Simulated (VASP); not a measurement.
Wanted: the native input for a VASP 6.6.1 run.

| Quantity | Value |
| --- | --- |
| Task | single point |
| Functional | PBE |
| Potentials or basis | VASP PAW PBE potentials, release 64 (Pd, K_sv, N) |
| Cutoff | 520 eV |
| k mesh | 7 × 3 × 7 |
| Occupations | fermi-dirac, width 0.05 eV |
| Spin | no spin polarisation |
| Further INCAR settings | ALGO = Normal; EDIFF = 1e-07; NBANDS = 33 |

The structure of KPdN lies in POSCAR:

```
KPdN
1.0
    3.7630146902      0.0000000000      0.0000000000
    0.0000000000      9.0922024902      0.0000000000
   -0.0067437500      0.0000000000      3.7754295854
Pd K N
2 2 2
Direct
    0.5000000000      0.5000000000      0.5000000000
    0.5000000000      0.0000000000      0.5000000000
    0.0000000000      0.7497735000      0.0000000000
    0.0000000000      0.2502265000      0.0000000000
    0.0000000000      0.5000000000      0.5000000000
    0.5000000000      0.0000000000      0.0000000000
```

The cell comes from a database or a generator and needn't be the stable form of this composition.

These files were run (other wordings do the same):

INCAR

```
ALGO = Normal ; EDIFF = 1E-7
ENCUT = 520 ; GGA = PE
ISIF = 2 ; ISMEAR = -1
LASPH = T ; LCHARG = F
LREAL = F ; LWAVE = F
NBANDS = 33 ; NELM = 60
PREC = Accurate ; SIGMA = 0.05
```

KPOINTS

```
k-points
0
Gamma
  7 3 7
```

Potentials or basis: VASP PAW PBE potentials, release 64 (Pd, K_sv, N).

Run with:

```console
$ cat potpaw_PBE.64/Pd/POTCAR potpaw_PBE.64/K_sv/POTCAR potpaw_PBE.64/N/POTCAR > POTCAR
$ mpirun -np 1 vasp_std > vasp.out
```

It gave:

```yaml
Pressure: -1.1 GPa
Largest_force: 0.006 eV/Å
Band_gap_on_the_k_mesh: none (metal or under the smearing width)
```

It took 3.4 min on 1 thread of AMD EPYC 7R13 Processor (Zen 3), on a shared host, peak memory 0.31 GiB.
